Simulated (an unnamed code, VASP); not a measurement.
# NaI: VASP beside the unnamed code

One calculation is typed for both programs; each brings its own data sets. How far apart do they land? The cell is taken from a series of runs on this material, whose earlier steps may have relaxed, scaled, displaced or heated it; both programs get it as it stands.

Program: the unnamed code. Level of theory: plane waves, with VASP 6.6.1 beside it; RPBE. Results are calculated unless marked as measured.

### 1. The structure

The structure is cubic, space group Fm-3m (No. 225). Conventional cell: a = 6.473 Å, b = 6.473 Å, c = 6.473 Å, α = 90.00°, β = 90.00°, γ = 90.00°. Nearest to Na lie 6 I at 3.24 Å. Nearest to I lie 6 Na at 3.24 Å. Farther neighbours and most contacts between anions are not listed.

As a file:

```cif
data_structure
_symmetry_space_group_name_H-M 'P 1'
_symmetry_Int_Tables_number 1
_cell_length_a 4.5770
_cell_length_b 4.5770
_cell_length_c 4.5770
_cell_angle_alpha 60.000
_cell_angle_beta 60.000
_cell_angle_gamma 60.000
_cell_volume 67.80
loop_
_atom_site_label
_atom_site_type_symbol
_atom_site_fract_x
_atom_site_fract_y
_atom_site_fract_z
_atom_site_occupancy
Na1 Na 0.00000 0.00000 0.00000 1
I2 I 0.50000 0.50000 0.50000 1
```

### 2. VASP: relaxation of cell and atoms, RPBE

The relaxed volume is the usual yardstick between codes: in a stiff, nearly cubic crystal its relative difference is about their pressure difference at one cell divided by the bulk modulus.

Lines of VASP's logs that name or quote its potential files are left out.

Input file INCAR:

```
SYSTEM = NaI
ALGO = Normal
EDIFF = 1E-6
EDIFFG = -0.005
ENCUT = 600
GGA = RP
IBRION = 2
ISIF = 3
ISMEAR = 0
LASPH = .True.
LCHARG = .False.
LREAL = .False.
LWAVE = .False.
NELM = 60
NSW = 100
PREC = Accurate
SIGMA = 0.02
```

Input file POSCAR:

```
NaI
1.0
    0.0000000000      3.2364000000      3.2364000000
    3.2364000000      0.0000000000      3.2364000000
    3.2364000000      3.2364000000      0.0000000000
Na I
1 1
Direct
    0.0000000000      0.0000000000      0.0000000000
    0.5000000000      0.5000000000      0.5000000000
```

Input file KPOINTS:

```
k-points
0
Gamma
  6 6 6
  0 0 0
```

PAW data sets: Na_pv and I (PBE family, release 64).

Launch:

```console
$ mpirun -np 1 vasp_std > vasp.out
```

Numbers of over 12 decimals in the logs are rounded to 6 here.

Log:

```text
[banner, memory and clock lines left out]
POSCAR found type information on POSCAR NaI
 POSCAR found :  2 types and       2 ions
|                                                                             |
|                                                                             |
|     You enforced a specific xc type in the INCAR file but a different       |
|     [... a line on the potential file left out ...]
|     I HOPE YOU KNOW WHAT YOU ARE DOING!                                     |
|                                                                             |

 LDA part: xc-table for (Slater+PW92), standard interpolation
 POSCAR, INCAR and KPOINTS ok, starting setup
 FFT: planning ... GRIDC
 FFT: planning ... GRID_SOFT
 FFT: planning ... GRID
 WAVECAR not read
 entering main loop
N       E                     dE             d eps       ncg     rms          rms(c)
DAV:   1     0.846322819372E+02    0.84632E+02   -0.75348E+03   355   0.129E+03
DAV:   2     0.239838454031E+01   -0.82234E+02   -0.77625E+02   376   0.251E+02
DAV:   3    -0.485334309939E+01   -0.72517E+01   -0.72070E+01   442   0.747E+01
DAV:   4    -0.507285655747E+01   -0.21951E+00   -0.21936E+00   394   0.133E+01
DAV:   5    -0.507981511321E+01   -0.69586E-02   -0.69583E-02   447   0.256E+00    0.193E+00
DAV:   6    -0.502058771662E+01    0.59227E-01   -0.90507E-02   397   0.179E+00    0.136E+00
DAV:   7    -0.501688902728E+01    0.36987E-02   -0.97732E-02   400   0.195E+00    0.680E-01
DAV:   8    -0.502161363871E+01   -0.47246E-02   -0.11220E-02   358   0.921E-01    0.182E-01
DAV:   9    -0.502153588676E+01    0.77752E-04   -0.24619E-04   391   0.144E-01    0.584E-02
DAV:  10    -0.502160564719E+01   -0.69760E-04   -0.10746E-04   388   0.104E-01    0.772E-03
DAV:  11    -0.502161449524E+01   -0.88481E-05   -0.12107E-05   382   0.310E-02    0.278E-03
DAV:  12    -0.502161640027E+01   -0.19050E-05   -0.43021E-06   385   0.200E-02    0.203E-03
DAV:  13    -0.502161678034E+01   -0.38007E-06   -0.21691E-07   276   0.470E-03
   1 F= -.50216168E+01 E0= -.50216168E+01  d E =-.502162E+01
[...]
2 F= -.50476518E+01 E0= -.50476518E+01  d E =-.260351E-01
[...]
3 F= -.50548481E+01 E0= -.50548481E+01  d E =-.332313E-01
[...]
4 F= -.50568578E+01 E0= -.50568578E+01  d E =-.352410E-01
[...]
5 F= -.50568261E+01 E0= -.50568261E+01  d E =-.352093E-01
[...]
6 F= -.50568427E+01 E0= -.50568427E+01  d E =-.166181E-04
       N       E                     dE             d eps       ncg     rms          rms(c)
DAV:   1    -0.505845892277E+01   -0.16154E-02   -0.36842E-02   397   0.283E+00    0.230E-01
DAV:   2    -0.505721985336E+01    0.12391E-02   -0.15942E-03   394   0.473E-01    0.112E-01
DAV:   3    -0.505688844873E+01    0.33140E-03   -0.91235E-04   397   0.311E-01    0.594E-02
DAV:   4    -0.505688710880E+01    0.13399E-05   -0.11242E-05   382   0.335E-02    0.654E-02
DAV:   5    -0.505687307876E+01    0.14030E-04   -0.22517E-05   394   0.629E-02    0.813E-02
DAV:   6    -0.505687054380E+01    0.25350E-05   -0.55188E-06   376   0.338E-02    0.144E-01
DAV:   7    -0.505687457056E+01   -0.40268E-05   -0.10855E-06   352   0.105E-02    0.626E-02
DAV:   8    -0.505689146407E+01   -0.16894E-04   -0.83806E-06   352   0.272E-02    0.172E-01
DAV:   9    -0.505688394399E+01    0.75201E-05   -0.13465E-06   352   0.991E-03    0.855E-02
DAV:  10    -0.505687896029E+01    0.49837E-05   -0.96286E-07   352   0.898E-03    0.106E-02
DAV:  11    -0.505687833860E+01    0.62169E-06   -0.18239E-08   176   0.168E-03
   7 F= -.50568783E+01 E0= -.50568783E+01  d E =-.522661E-04
[... lines that VASP prints between these steps are left out, but for these:]
 ZBRENT: interpolating
 ZBRENT: interpolating
 ZBRENT: accuracy reached
 reached required accuracy - stopping structural energy minimisation
```

Hardware: 1 MPI rank of an x86-64 processor (model not recorded), shared host.

OUTCAR, selected parts (step 2):

```text
 ion  position               nearest neighbor table
   1  0.000  0.000  0.000-
   2  0.500  0.500  0.500-

----------------------------------------------------------------------------------------

  volume of cell :      67.7980

  direct lattice vectors                    reciprocal lattice vectors
     0.000000000  3.236400000  3.236400000    -0.154492646  0.154492646  0.154492646
     3.236400000  0.000000000  3.236400000     0.154492646 -0.154492646  0.154492646
     3.236400000  3.236400000  0.000000000     0.154492646  0.154492646 -0.154492646

 Following reciprocal coordinates:
            Coordinates               Weight
  0.000000  0.000000  0.000000      1.000000
  0.166667  0.000000  0.000000      8.000000
  0.333333  0.000000  0.000000      8.000000
  0.500000  0.000000  0.000000      4.000000
  0.166667  0.166667  0.000000      6.000000
  0.333333  0.166667  0.000000     24.000000
  0.500000  0.166667  0.000000     24.000000
 -0.333333  0.166667  0.000000     24.000000
 -0.166667  0.166667  0.000000     12.000000
  0.333333  0.333333  0.000000      6.000000
  0.500000  0.333333  0.000000     24.000000
 -0.333333  0.333333  0.000000     12.000000
  0.500000  0.500000  0.000000      3.000000
  0.500000  0.333333  0.166667     24.000000
 -0.333333  0.333333  0.166667     24.000000
 -0.333333  0.500000  0.166667     12.000000
   k-points           NKPTS =     16   k-points in BZ     NKDIM =     16   number of bands    NBANDS=     11
   number of dos      NEDOS =    301   number of ions     NIONS =      2
   total plane-waves  NPLWV =  64000
   dimension x,y,z NGX =    40 NGY =   40 NGZ =   40
   dimension x,y,z NGXF=    80 NGYF=   80 NGZF=   80
   ions per type =               1   1
   NGX,Y,Z   is equivalent  to a cutoff of  14.53, 14.53, 14.53 a.u.
   NGXF,Y,Z  is equivalent  to a cutoff of  29.06, 29.06, 29.06 a.u.
 SYSTEM =  NaI
   PREC   = accura    normal or accurate (medium, high low for compatibility)
   ISTART =      0    job   : 0-new  1-cont  2-samecut
[...]
free energy    TOTEN  =        -5.05687834 eV

  energy without entropy =       -5.05687834  energy(sigma->0) =       -5.05687834

 E-fermi :   0.4062

 val. band max:        0.2275543932   @ k =   0.0000   0.0000   0.0000
 cond. band min:       3.8684028562   @ k =   0.0000   0.0000   0.0000
 fundamental gap:      3.6408484630
 Fermi energy:         0.4062109340

 k-point     1 :       0.0000    0.0000    0.0000
  band No.  band energies     occupation
      1     -22.3915      2.00000
      2     -22.3915      2.00000
      3     -22.3915      2.00000
      4     -10.4962      2.00000
      5       0.2276      2.00000
      6       0.2276      2.00000
      7       0.2276      2.00000
      8       3.8684      0.00000
      9       8.2696      0.00000
     10       8.2696      0.00000
     11       8.2696      0.00000

 k-point     2 :       0.1667    0.0000    0.0000
  band No.  band energies     occupation
      1     -22.3923      2.00000
      2     -22.3916      2.00000
      3     -22.3916      2.00000
      4     -10.4432      2.00000
      5      -0.3551      2.00000
      6       0.1699      2.00000
      7       0.1699      2.00000
      8       4.5929      0.00000
      9       7.7889      0.00000
     10       8.4118      0.00000
     11       8.4118      0.00000

 k-point     3 :       0.3333    0.0000    0.0000
  band No.  band energies     occupation
      1     -22.3937      2.00000
      2     -22.3917      2.00000
      3     -22.3917      2.00000
      4     -10.3325      2.00000
      5      -1.1979      2.00000
      6       0.0609      2.00000
      7       0.0609      2.00000
      8       5.4074      0.00000
      9       7.9280      0.00000
     10       7.9638      0.00000
     11       7.9638      0.00000

------------------------ aborting loop because EDIFF is reached ----------------------------------------

  FORCE on cell =-STRESS in cart. coord.  units (eV):
  Direction    XX          YY          ZZ          XY          YZ          ZX
  --------------------------------------------------------------------------------------
  augment     5.86004     5.86004     5.86004     0.00000     0.00000     0.00000
  -------------------------------------------------------------------------------------
  Total       -0.0066238     -0.0066238     -0.0066238      0.0000000     -0.0000000      0.0000000
  in kB       -0.1407303     -0.1407303     -0.1407303      0.0000000     -0.0000000      0.0000000
  external PRESSURE =      -0.1407303 kB  Pullay stress =       0.0000000 kB

 VOLUME and BASIS-vectors are now :
 -----------------------------------------------------------------------------
  energy-cutoff  :      600.00
  volume of cell :       75.41
      direct lattice vectors                 reciprocal lattice vectors
    -0.000000000  3.353262329  3.353262329    -0.149108525  0.149108525  0.149108525
     3.353262329  0.000000000  3.353262329     0.149108525 -0.149108525  0.149108525
     3.353262329  3.353262329 -0.000000000     0.149108525  0.149108525 -0.149108525

 POSITION                                       TOTAL-FORCE (eV/Angst)
 -----------------------------------------------------------------------------------
      0.00000      0.00000      0.00000        -0.000000      0.000000     -0.000000
      3.35326      3.35326      3.35326         0.000000     -0.000000      0.000000
 -----------------------------------------------------------------------------------
    total drift:                                0.000000     -0.000000     -0.000000

  FREE ENERGIE OF THE ION-ELECTRON SYSTEM (eV)
  ---------------------------------------------------
  free  energy   TOTEN  =        -5.0568783386 eV

  energy  without entropy=       -5.0568783386  energy(sigma->0) =       -5.05687834

 reached required accuracy - stopping structural energy minimisation

[... 13 further parts left out ...]
```

### 3. The unnamed code: relaxation of cell and atoms, RPBE

The unnamed code runs on its default PAW (the set named soft_2) files.

The same cell, functional, mesh and smearing now go to the unnamed code, which takes its cutoff from its data sets.

Input file input.yaml:

```yaml
crystal:
  lattice:
    - [0.0, 3.2364, 3.2364]
    - [3.2364, 0.0, 3.2364]
    - [3.2364, 3.2364, 0.0]
  atoms:
    - { symbol: Na, position: [0.0, 0.0, 0.0] }
    - { symbol: I, position: [0.5, 0.5, 0.5] }
kpoints:
  mp_grid: { grid: [6, 6, 6] }
hamiltonian:
  xc: rpbe
scf:
  occupations: { method: gaussian, width: 0.02 }
output:
  forces: true
  stress: true
  eigenvalues: true
relax:
  adjacent_minimum: "off"
  f_tol: 0.005
  max_steps: 80
  cell: { stress_tol: 0.05 }
```

Launch:

```console
$ dft run input.yaml --threads 4 --pin off --max-ram 7168MiB --backend cpu --events-out ev --progress --plain --runs-dir out
```

Log:

```text
Engine: dft, aarch64-unknown-linux-gnu
Pseudopotentials: kind: paw
Pseudopotential: Na, paw, valence charge 9, recommended cutoff 420 eV (normal), Na.paw
Pseudopotential: I, paw, valence charge 17, recommended cutoff 420 eV (normal), I.paw
Functional definition: RPBE
  parameter kappa = 0.804
  parameter beta = 0.066725
  exchange = rpbe_x(kappa = kappa, mu = beta*pi^2/3)
  correlation = pbe_c(beta = beta)
Crystal: 2 atoms, lattice volume = 67.798 Å³
Basis set: ecut = 420 eV, 1363 PW (Γ), exchange–correlation on 64×64×64 points (8 copies of the dense FFT grid, shifted against one another)
Bands: 17, of which v1, the nominal top of the filled ones, is band 13 counted from 1 (12 counted from 0)
Symmetry: 48 space group operations
Space group: Fm-3m (ITA 225), of the structure as read, at distance tolerance 4.1e-5 Å
k-points: 16 of 216
Non-local potential: Na, projectors of the file, l = 0: 3, l = 1: 2, l = 2: 1
Non-local potential: I, projectors of the file, l = 0: 2, l = 1: 2, l = 2: 2, l = 3: 2
PAW form: soft (Blöchl's): semilocal exchange-correlation on the pseudo side does not see the compensation charge
PAW frozen core: Na, regenerated for the run's functional, and the local potential with it (the file was generated under x = pbe(κ = 0.804, μ = 0.219515), c = pbe(β = 0.066725))
PAW frozen core: I, regenerated for the run's functional, and the local potential with it (the file was generated under x = pbe(κ = 0.804, μ = 0.219515), c = pbe(β = 0.066725))
PAW one-centre angular grid: Na, 110 points (default); XC on 64 Gauss nodes
PAW one-centre angular grid: I, 590 points (default); XC on 64 Gauss nodes
Initial density: superposition of atomic densities (neutral atoms: chi_scale 0, normalization atom), corrected by the library's trained network
Initial wavefunctions: pseudopotential atomic-orbital guess
Functional: x = rpbe, c = pbe(β = 0.066725)
SCF iter   1: F=—  HF=-9013.699753 eV  |F-HF|=—  |Δ(HF+E_count)|=         —  Δρ=2.50e-3  dr2=6.33e-3  ethr=1.77e-3  ⟨swp⟩=6.3  Hψ=1489  notcnv=0
preconditioner: auto → none  [insulator: Δε(μ)=3.903 eV  Ē_g=10.746 eV  σ=0.020 eV  W_gap=1.00  n_scr=14 (ndim 8)  ℏωp=12.8 eV  f_vac=0.068  D(μ)=0.00/eV (n_scr^D=0)  ε∞_Penn≈2.4]
SCF iter   2: F=—  HF=-9013.699769 eV  |F-HF|=—  |Δ(HF+E_count)|=   1.61e-5  Δρ=9.61e-4  dr2=8.09e-4  ethr=2.43e-5  ⟨swp⟩=2.5  Hψ=671  notcnv=0
SCF iter   3: F=—  HF=-9013.699494 eV  |F-HF|=—  |Δ(HF+E_count)|=   2.75e-4  Δρ=4.23e-4  dr2=8.43e-5  ethr=3.11e-6  ⟨swp⟩=2.0  Hψ=496  notcnv=0
SCF iter   4: F=—  HF=-9013.699571 eV  |F-HF|=—  |Δ(HF+E_count)|=   7.72e-5  Δρ=1.06e-4  dr2=1.24e-5  ethr=3.24e-7  ⟨swp⟩=2.0  Hψ=464  notcnv=0
SCF iter   5: F=—  HF=-9013.699572 eV  |F-HF|=—  |Δ(HF+E_count)|=   7.60e-7  Δρ=2.30e-5  dr2=7.63e-7  ethr=4.75e-8  ⟨swp⟩=2.0  Hψ=336  notcnv=0
SCF iter   6: F=-9013.699572 eV  HF=-9013.699572 eV  |F-HF|=3.89e-9  |Δ(HF+E_count)|=   1.20e-7  Δρ=2.72e-6  dr2=9.03e-9  ethr=3.85e-10  ⟨swp⟩=7.1  Hψ=1287  notcnv=0
SCF 1 converged in 6 iterations: F = -9013.699572 eV  dr2 = 9.03e-9
  greatest PAW one-centre occupation: 0.999 electrons in one spin orbital (limit 2), on the Na atom at site 0 (counted from 0), in its partial waves of l = 0
relax step   1: F+E_penalty+E_count = -9013.69957183 eV  Δ(F+E_penalty+E_count) = +0.000e0 eV  max|allowed force component| = 1.622e-28 eV/Å  Δτ_max = 0.0000 Å  P = +1.639 GPa  Ω = 67.798 Å³  (6 SCF iters, dr2 threshold 1.00e-7 eV, accepted)
[...]
relax step   2: F+E_penalty+E_count = -9013.72458171 eV  Δ(F+E_penalty+E_count) = -2.501e-2 eV  max|allowed force component| = 1.583e-29 eV/Å  Δτ_max = 0.0000 Å  P = +0.787 GPa  Ω = 71.180 Å³  energy of the carried Pulay correction = -2.131e-4 eV  (5 SCF iters, dr2 threshold 2.00e-7 eV, accepted)
[...]
relax step   3: F+E_penalty+E_count = -9013.73374076 eV  Δ(F+E_penalty+E_count) = -9.159e-3 eV  max|allowed force component| = 2.017e-29 eV/Å  Δτ_max = 0.0000 Å  P = +0.115 GPa  Ω = 74.616 Å³  energy of the carried Pulay correction = -4.193e-4 eV  (5 SCF iters, dr2 threshold 2.00e-7 eV, accepted)
[...]
relax step   4: F+E_penalty+E_count = -9013.73394380 eV  Δ(F+E_penalty+E_count) = -2.030e-4 eV  max|allowed force component| = 2.437e-29 eV/Å  Δτ_max = 0.0000 Å  P = +0.010 GPa  Ω = 75.234 Å³  energy of the carried Pulay correction = -4.553e-4 eV  (5 SCF iters, dr2 threshold 3.28e-8 eV, accepted)
[...]
relax step   5: F+E_penalty+E_count = -9013.73427935 eV  Δ(F+E_penalty+E_count) = -3.355e-4 eV  max|allowed force component| = 1.908e-29 eV/Å  Δτ_max = 0.0000 Å  P = +0.007 GPa  Ω = 75.234 Å³  stress off target by 7.21e-3 GPa  SCF on the basis re-selected at this cell (its energy is not comparable with the rows above)  (9 SCF iters)
basis re-selected at this cell: Δ(F+E_penalty+E_count) = -3.355e-4 eV, ΔP = -0.003 GPa vs the last step (what re-selecting the basis moved, of the pressure what is left beyond the Pulay correction that the steps carried, after the strain that the cell walked since its last selection, with what the two solves' SCF thresholds leave and, on support functions, any second-order correction that the steps lacked; it is no m [...]
SCF converged after 9 iterations
Free energy (F): -9013.734279 eV
Harris-Foulkes:  -9013.734279 eV  (|F-HF|=5.46e-12)
Internal energy: -9013.734279 eV  (E = F + TS)
E sigma→0 (E₀):  -9013.734279 eV
Fermi energy:    4.072893 eV
--- Per-component energies (eV) ---
  E_band       = -633.490093
  E_kinetic    = 309.150268
  E_local      = -3481.928504  (includes V_loc(G=0)·N_el)
  E_nonlocal   = 23.653508
  E_hartree    = 1575.646505
  E_xc         = -167.752623
  E_vxc        = -178.808132  (∫ρ·V_xc dr)
  E_paw        = -5091.549212  (= ΣΔE_a)
  E_vpaw       = -456.849960  (= ΣTr[D̂ρ^β])
  E_aug_tail   = -0.000064  (compensation charges beyond the density's cutoff)
  E_ewald      = -2180.867886
  E_core_change = -0.086273  (= ΣΔE_core)
  E_smearing   = -0.000000  (= −TS)
  E_closure    = 0.000000  (closes the sum)
  Σ components = -9013.734279   (vs F -9013.734279, Δ=0.00e0)
--- Forces (eV/Å), atoms counted from 1 ---
  atom   1  Na    -0.00000000    -0.00000000     0.00000000
  atom   2  I      0.00000000    -0.00000000     0.00000000
  max |Σ_I F_I| component: 3.76e-29 eV/Å
--- Stress (GPa, compression-positive) ---
        0.007209      -0.000000       0.000000
       -0.000000       0.007209      -0.000000
       -0.000000       0.000000       0.007209
  P = ⅓ Tr σ = 0.0072 GPa (0.072 kbar)
--- Band table (eV; the first three rows and the last of 16) ---
  k-point 0: bands = [... 9 lower, -8.4776, 2.2490, 2.2490, 2.2490, 5.8967, 10.3215, 10.3215, 10.3215]
  k-point 1: bands = [... 9 lower, -8.4243, 1.6643, 2.1912, 2.1912, 6.6227, 9.8309, 10.4639, 10.4639]
  k-point 2: bands = [... 9 lower, -8.3131, 0.8185, 2.0819, 2.0819, 7.4361, 9.9686, 10.0091, 10.0091]
  k-point 15: bands = [... 9 lower, -8.1940, 0.9080, 1.3694, 1.5432, 7.6022, 8.9619, 10.6862, 10.7337]
--- Relaxed structure (4 steps of the walk, 4 accepted, 1 SCFs on fresh bases) ---
  F+E_penalty+E_count = -9013.73427935 eV   max|allowed force component| = 1.908e-29 eV/Å   (the final SCF, on the basis selected at the relaxed cell)
  cell:  # Å, volume = 75.2339 Å³
    - [0, 3.350641, 3.350641]
    - [3.350641, 0, 3.350641]
    - [3.350641, 3.350641, 0]
  atoms:
    - { symbol: Na, position: [0, 0, 0] }
    - { symbol: I, position: [0.5, 0.5, 0.5] }
```

Wall time 1.9 s (4 threads of Arm Neoverse V2, shared host); peak memory 0.34 GiB.

In the SCF lines HF is the Harris–Foulkes energy and dr2 the Hartree energy of the density residual, in eV; the loop may stop once dr2 is under the threshold and the program's other checks hold. Hψ counts applications of the Hamiltonian.

### 4. Comparison

Known differences besides the potentials themselves: the data sets hold 26 valence electrons in the unnamed code (on its default PAW (the set named soft_2) files) and 14 in VASP; the cutoff is 420 eV in the unnamed code and 600 eV in VASP; the unnamed code makes its cores anew for this functional, VASP keeps those of its PBE data sets; the unnamed code adds a Pulay correction to the stress that steers its cell, VASP none. Total energies have different zeros and are not compared.

The two programs side by side:

| quantity | unnamed code | VASP | difference |
| --- | --- | --- | --- |
| volume (Å³) | 75.23 | 75.41 | -0.23 % |
| edge a after relaxation, in the typed setting (Å) | 4.739 | 4.742 | -0.08 % |

### 5. Outcome

| Property | Result |
| --- | --- |
| difference in volume (relaxation of cell and atoms, RPBE) | -0.23 % |

The difference in volume is -0.23 % (relaxation of cell and atoms, RPBE), within the 1.2 % picked in this series as the mark of a large difference, as far as the stopping tolerances let one tell. The data sets hold unlike numbers of valence electrons (26 in the unnamed code and 14 in VASP), so part of the differences may come from the potentials. Such differences can come from data sets, numerical settings and the points named under the comparisons, not from the functional's error against experiment.

[Lines on the potential files, build, host, timing and source positions are cut from VASP's logs without a mark.]

[Logs are printed without paths, hosts, clocks, repeated set-up lines and the standing remarks that a program may print on its own settings, such as how far it seeks lower states.]

[Hosts, paths, dates, database ids (printed as entryN), source tags and the programs' standing remarks are cut or masked in the printed files.]

[VASP runs that did not converge can be left out without a line of their own.]
